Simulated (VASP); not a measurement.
# Ba2CuTeO6 (I4/m) in VASP: single point with r2SCAN

Aim: the single point of Ba2CuTeO6 with r2SCAN.

All numbers are computed with VASP 6.6.1; they aren't measurements. Logs are shortened: lines on timing, memory, paths and dates and some standing lists are left out, and cuts for length are marked.

## 1. The cell of the first run

It takes space group I4/m (No. 87, tetragonal). The conventional cell has a = 5.550 Å, b = 5.550 Å, c = 8.581 Å, α = 90.00°, β = 90.00°, γ = 90.00°. Within 2.6 Å of Cu (site symmetry 4/m) lie 6 O at 1.99 to 2.41 Å. O (site symmetry m) has 1 Te at 1.94 Å and 1 Cu at 1.99 Å and 6 O at 2.70 to 2.82 Å and 4 Ba at 2.86 to 2.96 Å within 3.0 Å. O (site symmetry 4) has 1 Te at 1.88 Å and 1 Cu at 2.41 Å within 2.5 Å. Within 2.5 Å of Te (site symmetry 4/m) lie 6 O at 1.88 to 1.94 Å. Within 3.7 Å of Ba (site symmetry -4) lie 12 O at 2.79 to 2.96 Å and 4 Cu at 3.51 Å and 4 Te at 3.51 Å.

## 2. Single point, r2SCAN

The input, POSCAR:

```
Ba2CuTeO6
1.0
   -2.7751619300      2.7751619300      4.2903984600
    2.7751619300     -2.7751619300      4.2903984600
    2.7751619300      2.7751619300     -4.2903984600
Cu O Te Ba
1 6 1 2
Direct
    0.0000000000      0.0000000000      0.0000000000
    0.2440000000      0.2630000000      0.5070000000
    0.2630000000      0.7560000000      0.0190000000
    0.7560000000      0.7370000000      0.4930000000
    0.7370000000      0.2440000000      0.9810000000
    0.2810000000      0.2810000000      0.0000000000
    0.7190000000      0.7190000000      0.0000000000
    0.5000000000      0.5000000000      0.0000000000
    0.7500000000      0.2500000000      0.5000000000
    0.2500000000      0.7500000000      0.5000000000
```

The input, INCAR.step1:

```
SYSTEM = Ba2CuTeO6
  ALGO = Normal
  EDIFF = 1E-4
  ENCUT = 520
  GGA = PE
  ISMEAR = -1
  LASPH = .TRUE.
  LCHARG = .FALSE.
  LREAL = .FALSE.
  LWAVE = .TRUE.
  NBANDS = 48
  NELM = 100
  PREC = Accurate
  SIGMA = 0.1
```

The input, INCAR.step2:

```
SYSTEM = Ba2CuTeO6
  ALGO = Normal
  EDIFF = 1E-6
  ENCUT = 520
  ISIF = 2
  ISMEAR = -1
  ISTART = 1
  LASPH = .TRUE.
  LCHARG = .FALSE.
  LMIXTAU = .TRUE.
  LREAL = .FALSE.
  LWAVE = .FALSE.
  METAGGA = R2SCAN
  NBANDS = 48
  NELM = 100
  PREC = Accurate
  SIGMA = 0.1
```

The input, KPOINTS:

```
k-points
0
G
  6 6 6
  0 0 0
```

Potentials or basis: VASP PAW PBE potentials, release 64 (Cu, O, Te, Ba_sv).

Launch:

```console
$ cat potpaw_PBE.64/Cu/POTCAR potpaw_PBE.64/O/POTCAR potpaw_PBE.64/Te/POTCAR potpaw_PBE.64/Ba_sv/POTCAR > POTCAR
$ cp INCAR.step1 INCAR
$ mpirun -np 1 vasp_std > vasp.out
$ cp INCAR.step2 INCAR
$ mpirun -np 1 vasp_std > vasp.out
```

OUTCAR:

```text
SYSTEM = Ba2CuTeO6
   EDIFF = 1E-6
   ENCUT = 520
   ISIF = 2
   ISMEAR = -1
   ISTART = 1
   LASPH = .TRUE.
   LREAL = .FALSE.
   METAGGA = R2SCAN
   NELM = 100
   PREC = Accurate

 ion  position               nearest neighbor table
   1  0.000  0.000  0.000-   2 1.99   3 1.99   5 1.99   4 1.99  10 3.51   9 3.51   9 3.51  10 3.51
                             9 3.51  10 3.51   9 3.51  10 3.51
   2  0.244  0.263  0.507-   8 1.94   1 1.99  10 2.86   9 2.86   9 2.96  10 2.96
   3  0.263  0.756  0.019-   8 1.94   1 1.99   9 2.86  10 2.86  10 2.96   9 2.96
   4  0.756  0.737  0.493-   8 1.94   1 1.99   9 2.86  10 2.86   9 2.96  10 2.96
   5  0.737  0.244  0.981-   8 1.94   1 1.99   9 2.86  10 2.86  10 2.96   9 2.96
   6  0.281  0.281  0.000-   8 1.88   9 2.79  10 2.79  10 2.79   9 2.79
   7  0.719  0.719  0.000-   8 1.88   9 2.79  10 2.79   9 2.79  10 2.79
   8  0.500  0.500  0.000-   6 1.88   7 1.88   4 1.94   5 1.94   2 1.94   3 1.94   9 3.51  10 3.51
                             9 3.51  10 3.51  10 3.51   9 3.51  10 3.51   9 3.51
   9  0.750  0.250  0.500-   6 2.79   7 2.79   6 2.79   7 2.79   4 2.86   2 2.86   5 2.86   3 2.86
                             3 2.96   4 2.96   5 2.96   2 2.96   8 3.51   1 3.51   1 3.51   8 3.51
  10  0.250  0.750  0.500-   6 2.79   7 2.79   6 2.79   7 2.79   4 2.86   2 2.86   5 2.86   3 2.86
                             4 2.96   3 2.96   2 2.96   5 2.96   1 3.51   8 3.51   8 3.51   1 3.51

  LATTYP: Found a body centered tetragonal cell.
 ALAT       =     5.5503238600
 C/A-ratio  =     1.5459993212

  Lattice vectors:

 A1 = (  -2.7751619300,   2.7751619300,   4.2903984600)
 A2 = (   2.7751619300,  -2.7751619300,   4.2903984600)
 A3 = (   2.7751619300,   2.7751619300,  -4.2903984600)

Analysis of symmetry for initial positions (statically):
=====================================================================
 Subroutine PRICEL returns:
 Original cell was already a primitive cell.

 Routine SETGRP: Setting up the symmetry group for a
 body centered tetragonal supercell.

 Subroutine GETGRP returns: Found  8 space group operations
 (whereof  8 operations were pure point group operations)
 out of a pool of 16 trial point group operations.

The static configuration has the point symmetry C_4h.

Analysis of symmetry for dynamics (positions and initial velocities):
=====================================================================
 Subroutine PRICEL returns:
 Original cell was already a primitive cell.

 Routine SETGRP: Setting up the symmetry group for a
 body centered tetragonal supercell.

 Subroutine GETGRP returns: Found  8 space group operations
 (whereof  8 operations were pure point group operations)
 out of a pool of 16 trial point group operations.

The dynamic configuration has the point symmetry C_4h.

 Subroutine INISYM returns: Found  8 space group operations
 (whereof  8 operations are pure point group operations),
 and found     1 'primitive' translations

----------------------------------------------------------------------------------------

                                     Primitive cell

  volume of cell :     132.1704

  direct lattice vectors                    reciprocal lattice vectors
    -2.775161930  2.775161930  4.290398460     0.000000000  0.180169667  0.116539292
     2.775161930 -2.775161930  4.290398460     0.180169667  0.000000000  0.116539292
     2.775161930  2.775161930 -4.290398460     0.180169667  0.180169667  0.000000000

  length of vectors
     5.814685410  5.814685410  5.814685410     0.214575198  0.214575198  0.254798386

  position of ions in fractional coordinates (direct lattice)
     0.000000000  0.000000000  0.000000000
     0.244000000  0.263000000  0.507000000
     0.263000000  0.756000000  0.019000000
     0.756000000  0.737000000  0.493000000
     0.737000000  0.244000000  0.981000000
     0.281000000  0.281000000  0.000000000
     0.719000000  0.719000000  0.000000000
     0.500000000  0.500000000  0.000000000
     0.750000000  0.250000000  0.500000000
     0.250000000  0.750000000  0.500000000

  ion indices of the primitive-cell ions
   primitive index   ion index
                 1           1
                 2           2
                 3           3
                 4           4
                 5           5
                 6           6
                 7           7
                 8           8
                 9           9
                10          10

----------------------------------------------------------------------------------------

 KPOINTS: k-points

Automatic generation of k-mesh.
 Grid dimensions read from file:
 generate k-points for:    6    6    6

 Generating k-lattice:

  Cartesian coordinates                     Fractional coordinates (reciprocal lattice)
     0.000000000  0.030028278  0.019423215     0.166666667  0.000000000  0.000000000
     0.030028278  0.000000000  0.019423215     0.000000000  0.166666667  0.000000000
     0.030028278  0.030028278  0.000000000     0.000000000  0.000000000  0.166666667

  Length of vectors
     0.035762533  0.035762533  0.042466398

  Shift w.r.t. Gamma in fractional coordinates (k-lattice)
     0.000000000  0.000000000  0.000000000

 Subroutine IBZKPT returns following result:
 ===========================================

 Found     36 irreducible k-points:

 Following reciprocal coordinates:
            Coordinates               Weight
  0.000000  0.000000  0.000000      1.000000
  0.166667  0.000000  0.000000      8.000000
  0.333333  0.000000 -0.000000      8.000000
  0.500000  0.000000 -0.000000      4.000000
  0.166667  0.166667  0.000000      8.000000
  0.333333  0.166667 -0.000000      8.000000
[... 16 lines left out ...]
 -0.333333  0.333333 -0.166667      4.000000
 -0.166667  0.333333  0.166667      8.000000
 [... further k-points ...]
   k-points           NKPTS =     36   k-points in BZ     NKDIM =     36   number of bands    NBANDS=     48
   number of dos      NEDOS =    301   number of ions     NIONS =     10
   total plane-waves  NPLWV = 110592
   dimension x,y,z NGX =    48 NGY =   48 NGZ =   48
   dimension x,y,z NGXF=    96 NGYF=   96 NGZF=   96
   ions per type =               1   6   1   2
   NGX,Y,Z   is equivalent  to a cutoff of  13.72, 13.72, 13.72 a.u.
   NGXF,Y,Z  is equivalent  to a cutoff of  27.45, 27.45, 27.45 a.u.
 SYSTEM =  Ba2CuTeO6
   PREC   = accura    normal or accurate (medium, high low for compatibility)
   ISTART =      1    job   : 0-new  1-cont  2-samecut
   ICHARG =      0    charge: 1-file 2-atom 10-const
   ISPIN  =      1    spin polarized calculation?
   LNONCOLLINEAR =      F non collinear calculations
   LSORBIT =      F    spin-orbit coupling
   LASPH  =      T    aspherical Exc in radial PAW
   ENCUT  =  520.0 eV  38.22 Ry    6.18 a.u.  10.81 10.81 10.81*2*pi/ulx,y,z
   NELM   =    100;   NELMIN=  2; NELMDL=  0     # of ELM steps
   EDIFF  = 0.1E-05   stopping-criterion for ELM
   LREAL  =      F    real-space projection
   EDIFFG = 0.1E-04   stopping-criterion for IOM
   NSW    =      0    number of steps for IOM
   IBRION =     -1    ionic relax: 0-MD 1-quasi-New 2-CG
   NFREE  =      0    steps in history (QN), initial steepest desc. (CG)
   ISIF   =      2    stress and relaxation
   ISYM   =      2    0-nonsym 1-usesym 2-fastsym
   POTIM  = 0.5000    time-step for ionic-motion
   TEBEG  =    0.0;   TEEND  =   0.0 temperature during run
   PSTRESS=    0.0 pullay stress
   NELECT =      73.0000    total number of electrons
   NUPDOWN=      -1.0000    fix difference up-down
   EMIN   =  10.00;   EMAX   =-10.00  energy-range for DOS
   EFERMI =   0.00;   METHOD = LEGACY
   ISMEAR =    -1;   SIGMA  =   0.10  broadening in eV -4-tet -1-fermi 0-gaus
   EFERMI_NEDOS =   21; number of points for ismear=-14 and -15
   IALGO  =     38    algorithm
   IMIX   =      4    mixing-type and parameters
     AMIX     =   0.40;   BMIX     =  1.00
     AMIX_MAG =   1.60;   BMIX_MAG =  1.00
  volume/ion in A,a.u.               =      13.22        89.19
  Fermi-wavevector in a.u.,A,eV,Ry     =   1.343191  2.538262 24.547106  1.804161
  Thomas-Fermi vector in A             =   2.471284
   LORBIT       =      0    0 simple, 1 ext, 2 COOP (PROOUT), +10 PAW based schemes
   METAGGA = R2SCAN    functional components
   LHFCALC =     F    Hartree Fock is set to
   AEXX    =    0.0000 exact exchange contribution
   IVDW    =     0    specifies the selected vdW correction
   LEPSILON=     F    determine dielectric tensor
   LRPA    =     F    only Hartree local field effects (RPA)
 non-spin polarized calculation
  energy-cutoff  :      520.00
  volume of cell :      132.17
 maximum number of plane-waves:      3580
 NGX is ok and might be reduce to    48
   NGX = 21   NGY = 21   NGZ = 21

 number of electron      73.0000005 magnetization

 Free energy of the ion-electron system (eV)
  ---------------------------------------------------
  ext. energy  EPLUGINS =         0.00000000
  ---------------------------------------------------
  free energy    TOTEN  =      -144.60609848 eV

  energy without entropy =     -144.51858027  energy(sigma->0) =     -144.56233937

 E-fermi :   4.3732     XC(G=0): -11.6944

 val. band max:        4.3697797233   @ k =   0.5000   0.5000  -0.0000
 cond. band min:       4.3811774949   @ k =  -0.1667   0.3333  -0.0000
 fundamental gap:      0.0113977717
 Fermi energy:         4.3732349000

 k-point     1 :       0.0000    0.0000    0.0000
  band No.  band energies     occupation
      1     -21.9132      2.00000
      2     -21.6177      2.00000
      3     -16.5821      2.00000
      4     -14.7376      2.00000
      5     -14.5295      2.00000
      6     -14.5295      2.00000
[... 40 lines left out ...]
     47      12.5673      0.00000
     48      13.7619      0.00000
[... 1171 lines left out ...]
     47      12.8925      0.00000
     48      13.3105      0.00000

 [... further k-points ...]

------------------------ aborting loop because EDIFF is reached ----------------------------------------

  FORCE on cell =-STRESS in cart. coord.  units (eV):
  Direction    XX          YY          ZZ          XY          YZ          ZX
  --------------------------------------------------------------------------------------
  -------------------------------------------------------------------------------------
  Total        5.0035972      5.0035972      6.1446853     -0.0000088     -0.0000000      0.0000000
  in kB       60.6538879     60.6538879     74.4862229     -0.0001069     -0.0000000      0.0000000
  external PRESSURE =      65.2646662 kB  Pullay stress =       0.0000000 kB

 VOLUME and BASIS-vectors are now :
 -----------------------------------------------------------------------------
  energy-cutoff  :      520.00
  volume of cell :      132.17
      direct lattice vectors                 reciprocal lattice vectors
    -2.775161930  2.775161930  4.290398460     0.000000000  0.180169667  0.116539292
     2.775161930 -2.775161930  4.290398460     0.180169667  0.000000000  0.116539292
     2.775161930  2.775161930 -4.290398460     0.180169667  0.180169667  0.000000000

 POSITION                                       TOTAL-FORCE (eV/Angst)
 -----------------------------------------------------------------------------------
      0.00000      0.00000      0.00000         0.000000     -0.000000     -0.000000
      1.45974      1.35428      0.00000        -0.288405     -0.221896     -0.000000
      1.42088     -1.31543      4.29040         0.221896     -0.288405     -0.000000
      1.31543      1.42088      4.29040         0.288405      0.221896      0.000000
      1.35428      4.09059      0.00000        -0.221896      0.288405     -0.000000
      0.00000      0.00000      2.41120         0.000000     -0.000000     -0.765694
      0.00000      0.00000      6.16959         0.000000     -0.000000      0.765694
      0.00000      0.00000      4.29040         0.000000     -0.000000     -0.000000
     -0.00000      2.77516      2.14520         0.000000     -0.000000     -0.000000
      2.77516     -0.00000      2.14520         0.000000     -0.000000     -0.000000
 -----------------------------------------------------------------------------------
    total drift:                               -0.000000     -0.000000      0.000000

  FREE ENERGIE OF THE ION-ELECTRON SYSTEM (eV)
  ---------------------------------------------------
  free  energy   TOTEN  =      -144.6060984755 eV

  energy  without entropy=     -144.5185802704  energy(sigma->0) =     -144.56233937
```

Run time: 14 min. Hardware: 1 thread of Intel Xeon Platinum 8488C (Sapphire Rapids), shared host; peak memory 0.5 GiB.

What came out:

```yaml
Free_energy: -144.6061 eV
Pressure: 6.5 GPa
Largest_force: 0.766 eV/Å
Band_gap_on_the_k_mesh: zero (an odd number of electrons rules out a gap without spin polarisation)
```

Forces on the atoms (eV/Å):
```
Cu   0.000  0.000  0.000
O   -0.288 -0.222  0.000
O    0.222 -0.288  0.000
O    0.288  0.222  0.000
O   -0.222  0.288  0.000
O    0.000  0.000 -0.766
O    0.000  0.000  0.766
Te   0.000  0.000  0.000
Ba   0.000  0.000  0.000
Ba   0.000  0.000  0.000
```

Levels at points of the mesh, in eV from the Fermi level:
```tsv
k point	band 33	band 34	band 35	band 36	band 37	band 38	band 39	band 40
(0.00, 0.00, 0.00)	-0.76	-0.76	-0.65	-0.41	0.66	1.97	4.45	5.46
(0.50, 0.00, 0.00)	-1.20	-1.11	-1.10	-0.69	-0.05	4.09	5.79	6.61
(0.50, 0.50, 0.00)	-1.50	-0.84	-0.77	-0.76	0.00	5.23	6.83	7.12
(0.50, 0.50, 0.50)	-1.52	-0.79	-0.79	-0.64	0.66	4.46	6.02	7.12
```

Caveat: the cell stands under pressure; the PAW data sets were made with another functional, which shifts forces and pressure a little; spin-orbit coupling is left out, which moves the levels of the heavy elements; an odd number of electrons without spin polarisation forces a metal; a magnetic or distorted state may lie lower; semilocal functionals often make such compounds metallic where correlation or magnetic order opens a gap, which also shifts bond lengths. With open d or f shells a metallic result of r2SCAN can be an artefact of self-interaction; +U or a hybrid may open a gap.
